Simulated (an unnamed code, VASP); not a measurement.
# TiO2 (amorphous TiO2 at 3.66 g/cm^3): VASP beside the unnamed code

Aim: how closely do two programs agree when they are given the same cell, functional and k mesh? Of the first pair: The structure shown is the start of the unnamed-code relaxation below; VASP solves that cell, so the two are compared at the walk's first step.

Method: plane waves, with VASP 6.6.1 beside it; PBE, in the unnamed code.

## 1. Set-up

The cell holds 84 atoms: 28 Ti and 56 O. Its edges and angles: a = 10.052 Å, b = 10.052 Å, c = 10.052 Å, α = 90.0°, β = 90.0°, γ = 90.0°. As first built, before any earlier steps moved the atoms or strained the cell (in the runner's words): 84 atoms (28 Ti, 56 O) placed at random at 3.66 g/cm^3, melted at 5000 K for 10 ps at fixed volume with the Morse and Coulomb pair potential with partial charges (Pedone, Malavasi, Menziani, Cormack and Segre, J. Phys. Chem. B 110, 11780 (2006)). Quenched from 5000 K to 300 K at 50 K/ps and fixed volume, held 5 ps, then minimised at fixed cell.

## 2. The unnamed code: relaxation, PBE

The unnamed code runs on its default PAW (the set named soft_2) files.

The two programs are compared at the cell with which this relaxation starts, whose forces are those of its first step.

input.yaml reads:

```yaml
crystal:
  lattice:
    - [10.052, 0.0, 0.0]
    - [0.0, 10.052, 0.0]
    - [0.0, 0.0, 10.052]
  atoms:
    - { symbol: Ti, position: [0.90266, 0.5146, 0.36988] }
    - { symbol: Ti, position: [0.62757, 0.007, 0.55969] }
    - { symbol: Ti, position: [0.54958, 0.87169, 0.11699] }
    - { symbol: Ti, position: [0.64213, 0.53454, 0.05738] }
    - { symbol: Ti, position: [0.51323, 0.14635, 0.91446] }
    - { symbol: Ti, position: [0.36094, 0.6136, 0.60712] }
    - { symbol: Ti, position: [0.97012, 0.18187, 0.531] }
    - { symbol: Ti, position: [0.60462, 0.33959, 0.65431] }
    - { symbol: Ti, position: [0.29784, 0.05103, 0.49028] }
    - { symbol: Ti, position: [0.34277, 0.78188, 0.30956] }
    - { symbol: Ti, position: [0.21979, 0.35243, 0.65577] }
    - { symbol: Ti, position: [0.08423, 0.82732, 0.58534] }
    - { symbol: Ti, position: [0.61752, 0.77155, 0.78264] }
    - { symbol: Ti, position: [0.88073, 0.78088, 0.09204] }
    - { symbol: Ti, position: [0.28419, 0.93772, 0.79983] }
    - { symbol: Ti, position: [0.3579, 0.42578, 0.91314] }
    - { symbol: Ti, position: [0.87656, 0.97939, 0.80034] }
    - { symbol: Ti, position: [0.21726, 0.47655, 0.32537] }
    - { symbol: Ti, position: [0.0336, 0.52306, 0.98282] }
    - { symbol: Ti, position: [0.11065, 0.01563, 0.24807] }
    - { symbol: Ti, position: [0.73404, 0.17388, 0.3156] }
    - { symbol: Ti, position: [0.86807, 0.53924, 0.69812] }
    - { symbol: Ti, position: [0.10756, 0.19314, 0.95936] }
    - { symbol: Ti, position: [0.81508, 0.8364, 0.35554] }
    - { symbol: Ti, position: [0.81805, 0.23389, 0.99676] }
    - { symbol: Ti, position: [0.41107, 0.21834, 0.20644] }
    - { symbol: Ti, position: [0.22895, 0.73301, 0.05335] }
    - { symbol: Ti, position: [0.59182, 0.58206, 0.40256] }
    - { symbol: O, position: [0.49861, 0.29387, 0.79284] }
    - { symbol: O, position: [0.69136, 0.14367, 0.89721] }
    - { symbol: O, position: [0.44111, 0.01751, 0.81509] }
    - { symbol: O, position: [0.07935, 0.09594, 0.41782] }
    - { symbol: O, position: [0.94555, 0.13296, 0.90064] }
    - { symbol: O, position: [0.42052, 0.65908, 0.42878] }
    - { symbol: O, position: [0.22154, 0.52322, 0.00432] }
    - { symbol: O, position: [0.3186, 0.11295, 0.31683] }
    - { symbol: O, position: [0.95549, 0.91752, 0.22239] }
    - { symbol: O, position: [0.20341, 0.30738, 0.84996] }
    - { symbol: O, position: [0.69319, 0.918, 0.70288] }
    - { symbol: O, position: [0.20459, 0.70165, 0.60383] }
    - { symbol: O, position: [0.205, 0.89166, 0.15193] }
    - { symbol: O, position: [0.71977, 0.837, 0.18328] }
    - { symbol: O, position: [0.1217, 0.1546, 0.13269] }
    - { symbol: O, position: [0.22336, 0.64386, 0.2636] }
    - { symbol: O, position: [0.39946, 0.74812, 0.11796] }
    - { symbol: O, position: [0.57135, 0.22508, 0.28212] }
    - { symbol: O, position: [0.47162, 0.72615, 0.69491] }
    - { symbol: O, position: [0.62676, 0.18561, 0.57283] }
    - { symbol: O, position: [0.25985, 0.78893, 0.88736] }
    - { symbol: O, position: [0.48588, 0.88645, 0.2883] }
    - { symbol: O, position: [0.89335, 0.07982, 0.64807] }
    - { symbol: O, position: [0.68824, 0.73296, 0.44576] }
    - { symbol: O, position: [0.19539, 0.05231, 0.89799] }
    - { symbol: O, position: [0.88879, 0.66873, 0.27659] }
    - { symbol: O, position: [0.29939, 0.2096, 0.58255] }
    - { symbol: O, position: [0.73228, 0.00706, 0.40619] }
    - { symbol: O, position: [0.58211, 0.57247, 0.21956] }
    - { symbol: O, position: [0.73429, 0.47133, 0.38978] }
    - { symbol: O, position: [0.93581, 0.56052, 0.53777] }
    - { symbol: O, position: [0.04632, 0.4425, 0.29952] }
    - { symbol: O, position: [0.97882, 0.35462, 0.00763] }
    - { symbol: O, position: [0.24736, 0.46102, 0.50074] }
    - { symbol: O, position: [0.58938, 0.80703, 0.95097] }
    - { symbol: O, position: [0.80885, 0.16, 0.15821] }
    - { symbol: O, position: [0.94921, 0.84339, 0.47548] }
    - { symbol: O, position: [0.85497, 0.88794, 0.95209] }
    - { symbol: O, position: [0.76611, 0.39142, 0.7069] }
    - { symbol: O, position: [0.20433, 0.9665, 0.64086] }
    - { symbol: O, position: [0.53544, 0.47838, 0.56157] }
    - { symbol: O, position: [0.32315, 0.4873, 0.73759] }
    - { symbol: O, position: [0.05328, 0.3059, 0.6193] }
    - { symbol: O, position: [0.33501, 0.37469, 0.25266] }
    - { symbol: O, position: [0.04449, 0.69402, 0.04616] }
    - { symbol: O, position: [0.50593, 0.04619, 0.07408] }
    - { symbol: O, position: [0.22879, 0.88434, 0.40634] }
    - { symbol: O, position: [0.73879, 0.65017, 0.74545] }
    - { symbol: O, position: [0.40373, 0.26899, 0.02419] }
    - { symbol: O, position: [0.45676, 0.9824, 0.53866] }
    - { symbol: O, position: [0.85985, 0.24732, 0.41402] }
    - { symbol: O, position: [0.80081, 0.61575, 0.03077] }
    - { symbol: O, position: [0.70557, 0.3699, 0.03506] }
    - { symbol: O, position: [0.99755, 0.5366, 0.81377] }
    - { symbol: O, position: [0.50348, 0.52383, 0.94838] }
    - { symbol: O, position: [0.99052, 0.85108, 0.73545] }
kpoints:
  mp_grid: { grid: [1, 1, 1] }
hamiltonian:
  xc: pbe
scf:
  occupations: { method: fixed }
output:
  forces: true
relax:
  f_tol: 0.05
  max_steps: 150
  cell: {}
```

Command:

```sh
dft run input.yaml --threads 4 --pin off --max-ram 8192MiB --backend cpu --events-out ev --progress --plain --runs-dir out
```

Numbers of over 12 decimals in the logs are rounded to 6 here.

What it wrote:

```text
Engine: dft, x86_64-unknown-linux-gnu
Pseudopotentials: kind: paw
Pseudopotential: Ti, paw, valence charge 12, recommended cutoff 420 eV (normal), Ti.paw
Pseudopotential: O, paw, valence charge 6, recommended cutoff 420 eV (normal), O.paw
Functional definition: PBE
  parameter kappa = 0.804
  parameter beta = 0.066725
  exchange = pbe_x(kappa = kappa, mu = beta*pi^2/3)
  correlation = pbe_c(beta = beta)
Crystal: 84 atoms, lattice volume = 1015.681 Å³
Basis set: ecut = 420 eV, 19933 PW (Γ), exchange–correlation on 144×144×144 points (8 copies of the dense FFT grid, shifted against one another)
Bands: 420, of which v1, the nominal top of the filled ones, is band 336 counted from 1 (335 counted from 0)
Symmetry: 1 space group operations
Space group: P1 (ITA 1), of the structure as read, at distance tolerance 1.0e-4 Å
k-points: 1
Non-local potential: Ti, projectors of the file, l = 0: 3, l = 1: 2, l = 2: 3, l = 3: 1
Non-local potential: O, projectors of the file, l = 0: 2, l = 1: 2, l = 2: 1
PAW form: soft (Blöchl's): semilocal exchange-correlation on the pseudo side does not see the compensation charge
PAW one-centre angular grid: Ti, 590 points (default); XC on 64 Gauss nodes
PAW one-centre angular grid: O, 110 points (default); XC on 64 Gauss nodes
Initial density: superposition of atomic densities (neutral atoms: chi_scale 0, normalization atom), corrected by the library's trained network
Initial wavefunctions: pseudopotential atomic-orbital guess
Functional: x = pbe(κ = 0.804, μ = 0.219515), c = pbe(β = 0.066725)
SCF iter   1: F=—  HF=-101871.147553 eV  |F-HF|=—  |Δ(HF+E_count)|=         —  Δρ=4.64e-3  dr2=2.18e-1  ethr=1.77e-3  ⟨swp⟩=3.0  Hψ=1278  notcnv=0  defer=81
preconditioner: auto → Resta (q_TF=auto, 2.547 Å⁻¹)  ε∞=7.0  [insulator: Δε(μ)=2.560 eV  Ē_g=10.056 eV  n_scr=256 (ndim 8)  ℏωp=24.7 eV  f_vac=0.084  ε∞_Penn≈7.0]
SCF iter   2: F=—  HF=-101871.125032 eV  |F-HF|=—  |Δ(HF+E_count)|=   2.25e-2  Δρ=2.36e-3  dr2=3.52e-2  ethr=3.25e-5  ⟨swp⟩=3.0  Hψ=627  notcnv=0  defer=82
SCF iter   3: F=—  HF=-101871.126537 eV  |F-HF|=—  |Δ(HF+E_count)|=   1.50e-3  Δρ=1.15e-3  dr2=1.43e-2  ethr=5.24e-6  ⟨swp⟩=3.0  Hψ=659  notcnv=0  defer=82
SCF iter   4: F=—  HF=-101871.127070 eV  |F-HF|=—  |Δ(HF+E_count)|=   5.34e-4  Δρ=4.32e-4  dr2=2.66e-3  ethr=2.12e-6  ⟨swp⟩=2.0  Hψ=518  notcnv=0  defer=82
SCF iter   5: F=—  HF=-101871.126988 eV  |F-HF|=—  |Δ(HF+E_count)|=   8.23e-5  Δρ=2.09e-4  dr2=5.20e-4  ethr=3.95e-7  ⟨swp⟩=2.0  Hψ=656  notcnv=0  defer=82
SCF iter   6: F=—  HF=-101871.127114 eV  |F-HF|=—  |Δ(HF+E_count)|=   1.26e-4  Δρ=1.18e-4  dr2=1.59e-4  ethr=7.74e-8  ⟨swp⟩=2.0  Hψ=656  notcnv=0  defer=76
SCF iter   7: F=—  HF=-101871.127156 eV  |F-HF|=—  |Δ(HF+E_count)|=   4.19e-5  Δρ=4.62e-5  dr2=2.31e-5  ethr=2.37e-8  ⟨swp⟩=2.0  Hψ=568  notcnv=0  defer=72
SCF iter   8: F=—  HF=-101871.128836 eV  |F-HF|=—  |Δ(HF+E_count)|=   1.68e-3  Δρ=2.49e-5  dr2=6.91e-6  ethr=3.44e-9  ⟨swp⟩=2.0  Hψ=754  notcnv=0  defer=73
SCF iter   9: F=—  HF=-101871.128838 eV  |F-HF|=—  |Δ(HF+E_count)|=   2.36e-6  Δρ=1.04e-5  dr2=1.27e-6  ethr=1.03e-9  ⟨swp⟩=2.0  Hψ=559  notcnv=0  defer=73
SCF iter  10: F=—  HF=-101871.128839 eV  |F-HF|=—  |Δ(HF+E_count)|=   5.61e-7  Δρ=5.62e-6  dr2=3.90e-7  ethr=1.88e-10  ⟨swp⟩=2.0  Hψ=552  notcnv=0  defer=73
SCF iter  11: F=-101871.128839 eV  HF=-101871.128839 eV  |F-HF|=1.27e-8  |Δ(HF+E_count)|=   7.30e-8  Δρ=2.66e-6  dr2=8.26e-8  ethr=1.49e-11  ⟨swp⟩=2.0  Hψ=1294  notcnv=0
SCF 1 converged in 11 iterations: F = -101871.128839 eV  dr2 = 8.26e-8
  greatest PAW one-centre occupation: 0.999 electrons in one spin orbital (limit 2), on the Ti atom at site 13 (counted from 0), in its partial waves of l = 0
relax step   1: F+E_penalty+E_count = -101871.12883877 eV  Δ(F+E_penalty+E_count) = +0.000e0 eV  max|allowed force component| = 2.062e0 eV/Å  Δτ_max = 0.0000 Å  P = +13.077 GPa  Ω = 1015.681 Å³  (11 SCF iters, dr2 threshold 1.00e-7 eV, accepted)
Crystal: 84 atoms, lattice volume = 1061.089 Å³
Basis set: ecut = 420 eV, 20663 PW (Γ), exchange–correlation on 144×144×144 points (8 copies of the dense FFT grid, shifted against one another)
Initial density: handed on by an earlier stage of this run
Initial wavefunctions: those handed on with the density
iter 1 solved again at ethr=1.53e-4 eV; its pass at ethr=3.10e-3 eV (dr2=1.03e0 eV) is discarded
SCF iter   1: F=—  HF=-101874.740055 eV  |F-HF|=—  |Δ(HF+E_count)|=         —  Δρ=1.14e-2  dr2=1.03e0  ethr=1.53e-4  ⟨swp⟩=1.0  Hψ=1753  notcnv=0  defer=76
preconditioner: auto → Resta (q_TF=auto, 2.528 Å⁻¹)  ε∞=7.1  [insulator: Δε(μ)=2.534 eV  Ē_g=9.758 eV  n_scr=258 (ndim 8)  ℏωp=24.1 eV  f_vac=0.110  ε∞_Penn≈7.1]
SCF iter   2: F=—  HF=-101874.575025 eV  |F-HF|=—  |Δ(HF+E_count)|=   1.65e-1  Δρ=5.50e-3  dr2=2.80e-1  ethr=1.53e-4  ⟨swp⟩=2.0  Hψ=572  notcnv=0  defer=81
[...]
atom  62  O      0.00130821     0.00103922     0.00371111
  atom  63  O     -0.00038444    -0.00010159    -0.00176682
  atom  64  O      0.00181130     0.00075468    -0.00089673
  atom  65  O      0.00310464    -0.00253344     0.00122147
  atom  66  O     -0.00129181     0.00040559    -0.00109157
  atom  67  O     -0.00158143    -0.00247618     0.00043109
  atom  68  O     -0.00057003    -0.00042109    -0.00458904
  atom  69  O     -0.00029205     0.00104034    -0.00088270
  atom  70  O     -0.00157212     0.00035028    -0.00187438
  atom  71  O     -0.00134510     0.00028739     0.00088227
  atom  72  O      0.00155971    -0.00039482    -0.00000931
  atom  73  O      0.00175400    -0.00046585     0.00160105
  atom  74  O     -0.00063232     0.00036866    -0.00072491
  atom  75  O      0.00207823    -0.00059726     0.00664813
  atom  76  O      0.00020800     0.00124015    -0.00094738
  atom  77  O      0.00003941    -0.00075240    -0.00119095
  atom  78  O      0.00085409     0.00042426     0.00058169
  atom  79  O     -0.00160047    -0.00078782    -0.00083626
  atom  80  O     -0.00112898    -0.00061604     0.00158588
  atom  81  O     -0.00018681     0.00151535     0.00019957
  atom  82  O     -0.00023209    -0.00102183    -0.00275110
  atom  83  O      0.00155560     0.00184219     0.00150256
  atom  84  O     -0.00018745    -0.00017595    -0.00057516
  max |Σ_I F_I| component: 6.65e-6 eV/Å
--- Stress (GPa, compression-positive) ---
        0.004695       0.004107       0.005009
        0.004107      -0.004706       0.000508
        0.005009       0.000508       0.007908
  P = ⅓ Tr σ = 0.0026 GPa (0.026 kbar)
--- Relaxed structure (20 steps of the walk, 19 accepted, 3 SCFs on fresh bases) ---
  F+E_penalty+E_count = -101876.62915317 eV   max|allowed force component| = 8.282e-3 eV/Å   (the final SCF, on the basis selected at the relaxed cell)
  cell:  # Å, volume = 1067.1092 Å³
    - [10.265514, 0.147761, 0.160208]
    - [0.147761, 10.094538, -0.014261]
    - [0.160208, -0.014261, 10.302433]
  atoms:
    - { symbol: Ti, position: [0.894353, 0.481361, 0.371926] }
    - { symbol: Ti, position: [0.669873, 0.046006, 0.561757] }
    - { symbol: Ti, position: [0.549289, 0.867318, 0.131618] }
    - { symbol: Ti, position: [0.633501, 0.571596, 0.037071] }
    - { symbol: Ti, position: [0.518351, 0.135659, 0.920191] }
    - { symbol: Ti, position: [0.357013, 0.613816, 0.606261] }
    - { symbol: Ti, position: [0.966318, 0.178950, 0.532824] }
    - { symbol: Ti, position: [0.591756, 0.355191, 0.660111] }
    - { symbol: Ti, position: [0.334413, 0.045629, 0.491806] }
    - { symbol: Ti, position: [0.335676, 0.779076, 0.295566] }
    - { symbol: Ti, position: [0.225489, 0.339378, 0.654627] }
    - { symbol: Ti, position: [0.105967, 0.855138, 0.563559] }
    - { symbol: Ti, position: [0.601625, 0.791095, 0.783533] }
    - { symbol: Ti, position: [0.877997, 0.793587, 0.078230] }
    - { symbol: Ti, position: [0.299750, 0.927813, 0.807591] }
    - { symbol: Ti, position: [0.347093, 0.417258, 0.915135] }
    - { symbol: Ti, position: [0.871236, 0.997760, 0.792356] }
    - { symbol: Ti, position: [0.221174, 0.474447, 0.334762] }
    - { symbol: Ti, position: [0.00269533, 0.534891, 0.979561] }
    - { symbol: Ti, position: [0.109151, 0.000849303, 0.254154] }
    - { symbol: Ti, position: [0.720696, 0.226335, 0.335850] }
    - { symbol: Ti, position: [0.847666, 0.536601, 0.702440] }
    - { symbol: Ti, position: [0.103903, 0.187847, 0.959223] }
    - { symbol: Ti, position: [0.836592, 0.805669, 0.353763] }
    - { symbol: Ti, position: [0.809600, 0.255859, 1.010629] }
    - { symbol: Ti, position: [0.404523, 0.199686, 0.203416] }
    - { symbol: Ti, position: [0.233778, 0.707339, 0.052175] }
    - { symbol: Ti, position: [0.592109, 0.585218, 0.390597] }
    - { symbol: O, position: [0.494167, 0.276456, 0.789931] }
    - { symbol: O, position: [0.693193, 0.140954, 0.918334] }
    - { symbol: O, position: [0.470658, -0.020274, 0.833799] }
    - { symbol: O, position: [0.064882, 0.056825, 0.441454] }
    - { symbol: O, position: [0.946218, 0.138910, 0.895400] }
    - { symbol: O, position: [0.411218, 0.650263, 0.421395] }
    - { symbol: O, position: [0.209421, 0.521933, -0.00269473] }
    - { symbol: O, position: [0.305577, 0.097177, 0.313556] }
    - { symbol: O, position: [0.954331, 0.904255, 0.226233] }
    - { symbol: O, position: [0.203507, 0.300664, 0.845811] }
    - { symbol: O, position: [0.703898, 0.928038, 0.710708] }
    - { symbol: O, position: [0.196902, 0.707606, 0.609627] }
    - { symbol: O, position: [0.206806, 0.873629, 0.170632] }
    - { symbol: O, position: [0.725480, 0.836626, 0.181445] }
    - { symbol: O, position: [0.106279, 0.134291, 0.133099] }
    - { symbol: O, position: [0.230016, 0.630934, 0.247302] }
    - { symbol: O, position: [0.402576, 0.752190, 0.111177] }
    - { symbol: O, position: [0.552422, 0.223466, 0.285779] }
    - { symbol: O, position: [0.455240, 0.736807, 0.699161] }
    - { symbol: O, position: [0.632339, 0.227266, 0.538532] }
    - { symbol: O, position: [0.258663, 0.776715, 0.892122] }
    - { symbol: O, position: [0.486598, 0.874370, 0.296955] }
    - { symbol: O, position: [0.838251, 0.113595, 0.643653] }
    - { symbol: O, position: [0.684138, 0.722306, 0.434468] }
[...]
- { symbol: O, position: [0.398733, 0.256903, 0.018686] }
    - { symbol: O, position: [0.497677, 1.001777, 0.533701] }
    - { symbol: O, position: [0.884785, 0.278478, 0.415143] }
    - { symbol: O, position: [0.830333, 0.615312, 0.022710] }
    - { symbol: O, position: [0.705302, 0.398527, 0.017854] }
    - { symbol: O, position: [0.989100, 0.544484, 0.807663] }
    - { symbol: O, position: [0.484289, 0.515697, 0.953721] }
    - { symbol: O, position: [1.006852, 0.915869, 0.715581] }
```

Run time: 3.3 min. Hardware: 4 threads of Intel Xeon Platinum 8488C (Sapphire Rapids), shared host; peak memory 1.6 GiB.

In the SCF lines HF is the Harris–Foulkes energy and dr2 the Hartree energy of the density residual, in eV; the loop may stop once dr2 is under the threshold and the program's other checks hold. Hψ counts applications of the Hamiltonian.

(Continued in part 2 of 2.)

[Lines on the potential files, build, host, timing and source positions are cut from VASP's logs without a mark.]

[Logs are printed without paths, hosts, clocks, repeated set-up lines and the standing remarks that a program may print on its own settings, such as how far it seeks lower states.]

[Hosts, paths, dates, database ids (printed as entryN), source tags and the programs' standing remarks are cut or masked in the printed files.]

[VASP runs that did not converge can be left out without a line of their own.]
